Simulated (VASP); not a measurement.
Wanted: the native input for a VASP 6.6.1 run.

| Property | Result |
| --- | --- |
| Task | single point |
| Functional | PBEsol |
| Potentials or basis | VASP PAW PBE potentials, release 64 (Ti_sv, Rh_pv) |
| Cutoff | 520 eV |
| k mesh | 6 × 6 × 6 |
| Occupations | methfessel-paxton, width 0.1 eV |
| Spin | no spin polarisation |
| Dipole correction | no |
| Further INCAR settings | ALGO = Normal; EDIFF = 1e-06; NBANDS = 26 |

The structure of Ti2Rh lies in POSCAR:

```
Ti2Rh
1.0
   -1.5259950000      1.5259950000      4.9079680000
    1.5259950000     -1.5259950000      4.9079680000
    1.5259950000      1.5259950000     -4.9079680000
Ti Rh
2 1
Direct
    0.6615790000      0.6615790000      0.0000000000
    0.3384210000      0.3384210000      0.0000000000
    0.0000000000      0.0000000000      0.0000000000
```

The input as run:

INCAR

```
SYSTEM = Ti2Rh
ALGO     = Normal         ! electronic algorithm
EDIFF    = 1E-6           ! SCF threshold, eV
ENCUT    = 520            ! plane-wave cutoff, eV
GGA      = PS             ! functional
ISIF     = 2              ! what is computed and relaxed
ISMEAR   = 1              ! smearing method
LASPH    = .TRUE.         ! aspherical terms in the spheres
LCHARG   = .TRUE.         ! write CHGCAR
LELF     = .TRUE.         ! ELF
LREAL    = .FALSE.        ! projectors in reciprocal space
LVHAR    = .TRUE.       
LWAVE    = .FALSE.        ! write WAVECAR
NBANDS   = 26             ! bands
NELM     = 80             ! most SCF steps
PREC     = Accurate       ! precision mode
SIGMA    = 0.1            ! smearing width, eV
```

KPOINTS

```
k-points
0
G
  6 6 6
  0 0 0
```

Potentials or basis: VASP PAW PBE potentials, release 64 (Ti_sv, Rh_pv).

Command:

```bash
$ cat potpaw_PBE.64/Ti_sv/POTCAR potpaw_PBE.64/Rh_pv/POTCAR > POTCAR
$ mpirun -np 1 vasp_std > vasp.out
```

Results of the run:

| Quantity | Value |
| --- | --- |
| Pressure | -4.3 GPa |
| Largest force | 0.015 eV/Å |

Caveat: the k points lie up to 0.49 Å⁻¹ apart; the PAW data sets were made with another functional, which shifts forces and pressure a little.

It took 37 s on 1 thread of Intel(R) Xeon(R) 6975P-C (Granite Rapids), with other jobs on the host, peak memory 0.24 GiB.
